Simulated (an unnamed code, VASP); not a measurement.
# Cross-check of InPt3C between VASP and the unnamed code, part 2 of 3

Aim: how closely do two programs agree when they are given the same cell, functional and k mesh? The cell is taken from a series of runs on this material, whose earlier steps may have relaxed, scaled, displaced or heated it; both programs get it as it stands.

VASP 6.6.1 and the unnamed code.

So far: Starting point; VASP: zone-centre phonons, PBEsol.

## Step 2: VASP: zone-centre phonons, PBEsol (continued)

Level of this step: PBEsol; plane waves and PAW (In_d, Pt, C) (VASP).

Parts of OUTCAR (step 2):

```text
ion  position               nearest neighbor table
   1  0.000  0.000  0.000-   2 2.97   3 2.97   4 2.97   2 2.97   4 2.97   3 2.97   4 2.97   4 2.97
                             2 2.97   3 2.97   2 2.97   3 2.97
   2  0.500  0.000  0.500-   5 2.10   5 2.10   4 2.97   1 2.97   1 2.97   3 2.97   3 2.97   4 2.97
                             3 2.97   3 2.97   1 2.97   4 2.97   1 2.97   4 2.97
   3  0.500  0.500  0.000-   5 2.10   5 2.10   4 2.97   1 2.97   2 2.97   4 2.97   2 2.97   1 2.97
                             2 2.97   2 2.97   1 2.97   4 2.97   4 2.97   1 2.97
   4  0.000  0.500  0.500-   5 2.10   5 2.10   3 2.97   1 2.97   1 2.97   3 2.97   1 2.97   2 2.97
                             1 2.97   2 2.97   3 2.97   2 2.97   3 2.97   2 2.97
   5  0.500  0.500  0.500-   2 2.10   3 2.10   4 2.10   3 2.10   2 2.10   4 2.10

  LATTYP: Found a simple cubic cell.
 ALAT       =     4.1977651068

 Subroutine GETGRP returns: Found 48 space group operations
 (whereof 48 operations were pure point group operations)

The static configuration has the point symmetry O_h .

 Found     35 irreducible k-points:

   k-points           NKPTS =     35   k-points in BZ     NKDIM =     35   number of bands    NBANDS=     29

   dimension x,y,z NGX =    36 NGY =   36 NGZ =   36
   dimension x,y,z NGXF=    72 NGYF=   72 NGZF=   72

   ENCUT  =  600.0 eV  44.10 Ry    6.64 a.u.   8.38  8.38  8.38*2*pi/ulx,y,z

   NELECT =      47.0000    total number of electrons

 k-points in reciprocal lattice and weights: Automatic mesh
   0.00000000  0.00000000  0.00000000       0.002
   0.12500000  0.00000000  0.00000000       0.012
   0.25000000  0.00000000  0.00000000       0.012
   0.37500000  0.00000000  0.00000000       0.012
   0.50000000  0.00000000  0.00000000       0.006
   0.12500000  0.12500000  0.00000000       0.023
   0.25000000  0.12500000  0.00000000       0.047
   0.37500000  0.12500000  0.00000000       0.047
   0.50000000  0.12500000  0.00000000       0.023
[...]
0.50000000  0.50000000  0.37500000       0.012
   0.50000000  0.50000000  0.50000000       0.002

 average (electrostatic) potential at core
       1 -90.8683       2 -63.4452       3 -63.4452       4 -63.4452       5 -45.9369

 POSITION                                       TOTAL-FORCE (eV/Angst)
 -----------------------------------------------------------------------------------
      0.00000      0.00000      0.00000         0.000000      0.000000      0.000000
      2.09888      0.00000      2.09888         0.000000      0.000000      0.000000
      2.09888      2.09888      0.00000         0.000000      0.000000      0.000000
      0.00000      2.09888      2.09888         0.000000      0.000000      0.000000
      2.09888      2.09888      2.09888         0.000000      0.000000      0.000000
 -----------------------------------------------------------------------------------
    total drift:                                0.000000      0.000000      0.000000

 Eigenvectors and eigenvalues of the dynamical matrix
 ----------------------------------------------------

   1 f  =   11.609007 THz    72.941544 2PiTHz  387.234799 cm-1    48.010974 meV
             X         Y         Z           dx          dy          dz
      0.000000  0.000000  0.000000     0.048949    0.001779    0.000000
      2.098883  0.000000  2.098883    -0.068919    0.012091   -0.000000
      2.098883  2.098883  0.000000    -0.068919   -0.002504   -0.000000
      0.000000  2.098883  2.098883     0.332745   -0.002504    0.000000
      2.098883  2.098883  2.098883    -0.935984   -0.034011    0.000000

   2 f  =   11.609007 THz    72.941544 2PiTHz  387.234799 cm-1    48.010974 meV
             X         Y         Z           dx          dy          dz
      0.000000  0.000000  0.000000    -0.000000    0.000000   -0.048981
      2.098883  0.000000  2.098883     0.000000    0.000000    0.068965
      2.098883  2.098883  0.000000     0.000000   -0.000000   -0.332964
      0.000000  2.098883  2.098883    -0.000000   -0.000000    0.068965
      2.098883  2.098883  2.098883     0.000000   -0.000000    0.936602

   3 f  =   11.609007 THz    72.941544 2PiTHz  387.234799 cm-1    48.010974 meV
             X         Y         Z           dx          dy          dz
      0.000000  0.000000  0.000000     0.001779   -0.048949   -0.000000
      2.098883  0.000000  2.098883    -0.002504   -0.332745    0.000000
      2.098883  2.098883  0.000000    -0.002504    0.068919   -0.000000
      0.000000  2.098883  2.098883     0.012091    0.068919    0.000000
      2.098883  2.098883  2.098883    -0.034011    0.935984    0.000000

   4 f  =    2.908454 THz    18.274352 2PiTHz   97.015566 cm-1    12.028392 meV
             X         Y         Z           dx          dy          dz
      0.000000  0.000000  0.000000     0.117759   -0.897323    0.000345
      2.098883  0.000000  2.098883    -0.036971    0.132013   -0.000108
      2.098883  2.098883  0.000000    -0.036971    0.281720   -0.000051
      0.000000  2.098883  2.098883    -0.017324    0.281720   -0.000108
      2.098883  2.098883  2.098883     0.005444   -0.041484    0.000016

   5 f  =    2.908454 THz    18.274352 2PiTHz   97.015566 cm-1    12.028392 meV
             X         Y         Z           dx          dy          dz
      0.000000  0.000000  0.000000     0.721293    0.094451   -0.538397
      2.098883  0.000000  2.098883    -0.226454   -0.013895    0.169033
      2.098883  2.098883  0.000000    -0.226454   -0.029653    0.079208
      0.000000  2.098883  2.098883    -0.106115   -0.029653    0.169033
      2.098883  2.098883  2.098883     0.033346    0.004367   -0.024891

   6 f  =    2.908454 THz    18.274352 2PiTHz   97.015566 cm-1    12.028392 meV
             X         Y         Z           dx          dy          dz
      0.000000  0.000000  0.000000     0.533784    0.070330    0.727450
      2.098883  0.000000  2.098883    -0.167585   -0.010347   -0.228388
      2.098883  2.098883  0.000000    -0.167585   -0.022081   -0.107021
      0.000000  2.098883  2.098883    -0.078529   -0.022081   -0.228388
      2.098883  2.098883  2.098883     0.024677    0.003251    0.033631

   7 f  =    0.574705 THz     3.610977 2PiTHz   19.170092 cm-1     2.376787 meV
             X         Y         Z           dx          dy          dz
      0.000000  0.000000  0.000000     0.004696    0.003905    0.138732
      2.098883  0.000000  2.098883     0.012773   -0.021633    0.377336
      2.098883  2.098883  0.000000     0.012773    0.010621   -0.768550
      0.000000  2.098883  2.098883    -0.026016    0.010621    0.377336
      2.098883  2.098883  2.098883    -0.010884   -0.009051   -0.321535

   8 f  =    0.574705 THz     3.610977 2PiTHz   19.170092 cm-1     2.376787 meV
             X         Y         Z           dx          dy          dz
      0.000000  0.000000  0.000000     0.019512   -0.137451    0.003208
      2.098883  0.000000  2.098883     0.053070    0.761455    0.008727
      2.098883  2.098883  0.000000     0.053070   -0.373853   -0.017774
      0.000000  2.098883  2.098883    -0.108092   -0.373853    0.008727
      2.098883  2.098883  2.098883    -0.045222    0.318567   -0.007436

   9 f  =    0.574705 THz     3.610977 2PiTHz   19.170092 cm-1     2.376787 meV
             X         Y         Z           dx          dy          dz
      0.000000  0.000000  0.000000    -0.137408   -0.019384    0.005197
      2.098883  0.000000  2.098883    -0.373737    0.107386    0.014135
      2.098883  2.098883  0.000000    -0.373737   -0.052724   -0.028790
      0.000000  2.098883  2.098883     0.761218   -0.052724    0.014135
      2.098883  2.098883  2.098883     0.318468    0.044927   -0.012045

  10 f/i=    0.006438 THz     0.040452 2PiTHz    0.214752 cm-1     0.026626 meV
             X         Y         Z           dx          dy          dz
      0.000000  0.000000  0.000000     0.004630   -0.003853   -0.399030
      2.098883  0.000000  2.098883     0.006050   -0.005106   -0.521335
      2.098883  2.098883  0.000000     0.006050   -0.005035   -0.528706
      0.000000  2.098883  2.098883     0.006135   -0.005035   -0.521335
      2.098883  2.098883  2.098883     0.001532   -0.001275   -0.132049

  11 f/i=    0.006438 THz     0.040452 2PiTHz    0.214752 cm-1     0.026626 meV
             X         Y         Z           dx          dy          dz
      0.000000  0.000000  0.000000     0.311422    0.249552    0.001204
      2.098883  0.000000  2.098883     0.406874    0.330651    0.001573
      2.098883  2.098883  0.000000     0.406874    0.326041    0.001595
      0.000000  2.098883  2.098883     0.412627    0.326041    0.001573
      2.098883  2.098883  2.098883     0.103057    0.082583    0.000398

  12 f/i=    0.006438 THz     0.040452 2PiTHz    0.214752 cm-1     0.026626 meV
             X         Y         Z           dx          dy          dz
      0.000000  0.000000  0.000000    -0.249512    0.311400   -0.005903
      2.098883  0.000000  2.098883    -0.325989    0.412598   -0.007712
      2.098883  2.098883  0.000000    -0.325989    0.406846   -0.007821
      0.000000  2.098883  2.098883    -0.330598    0.406846   -0.007712
      2.098883  2.098883  2.098883    -0.082570    0.103050   -0.001953

  13 f/i=    1.985273 THz    12.473835 2PiTHz   66.221563 cm-1     8.210424 meV
             X         Y         Z           dx          dy          dz
      0.000000  0.000000  0.000000     0.000000    0.000000    0.000000
      2.098883  0.000000  2.098883     0.707100   -0.000000    0.001405
      2.098883  2.098883  0.000000    -0.707100   -0.002723    0.000000
      0.000000  2.098883  2.098883     0.000000    0.002723   -0.001405
      2.098883  2.098883  2.098883    -0.000000   -0.000000    0.000000

  14 f/i=    1.985273 THz    12.473835 2PiTHz   66.221563 cm-1     8.210424 meV
             X         Y         Z           dx          dy          dz
      0.000000  0.000000  0.000000     0.000000    0.000000    0.000000
      2.098883  0.000000  2.098883     0.000159   -0.000000    0.610709
      2.098883  2.098883  0.000000    -0.000159    0.356419    0.000000
      0.000000  2.098883  2.098883    -0.000000   -0.356419   -0.610709
      2.098883  2.098883  2.098883    -0.000000   -0.000000    0.000000

  15 f/i=    1.985273 THz    12.473835 2PiTHz   66.221563 cm-1     8.210424 meV
             X         Y         Z           dx          dy          dz
      0.000000  0.000000  0.000000    -0.000000   -0.000000    0.000000
      2.098883  0.000000  2.098883    -0.003060    0.000000    0.356417
      2.098883  2.098883  0.000000     0.003060   -0.610703    0.000000
      0.000000  2.098883  2.098883    -0.000000    0.610703   -0.356417
      2.098883  2.098883  2.098883    -0.000000    0.000000    0.000000

 ELASTIC MODULI CONTR FROM IONIC RELAXATION (kBar)
 Direction    XX          YY          ZZ          XY          YZ          ZX
 --------------------------------------------------------------------------------
 XX           0.0000      0.0000      0.0000      0.0000      0.0000      0.0000
 YY           0.0000      0.0000      0.0000      0.0000      0.0000      0.0000
 ZZ           0.0000      0.0000      0.0000      0.0000      0.0000      0.0000
 XY           0.0000      0.0000      0.0000      0.0000      0.0000      0.0000
 YZ           0.0000      0.0000      0.0000      0.0000      0.0000      0.0000
 ZX           0.0000      0.0000      0.0000      0.0000      0.0000      0.0000
 --------------------------------------------------------------------------------
```

This run has no spin polarisation. Its electron count is odd, so without a moment it is a metal by construction. The PAW data sets were made with PBE, which is usual practice but a small mismatch for other functionals.

(Part 2 of 3 ends here.)

[Lines on the potential files, build, host, timing and source positions are cut from VASP's logs without a mark.]

[Logs are printed without paths, hosts, clocks, repeated set-up lines and the standing remarks that a program may print on its own settings, such as how far it seeks lower states.]

[Hosts, paths, dates, database ids (printed as entryN), source tags and the programs' standing remarks are cut or masked in the printed files.]

[VASP runs that did not converge can be left out without a line of their own.]
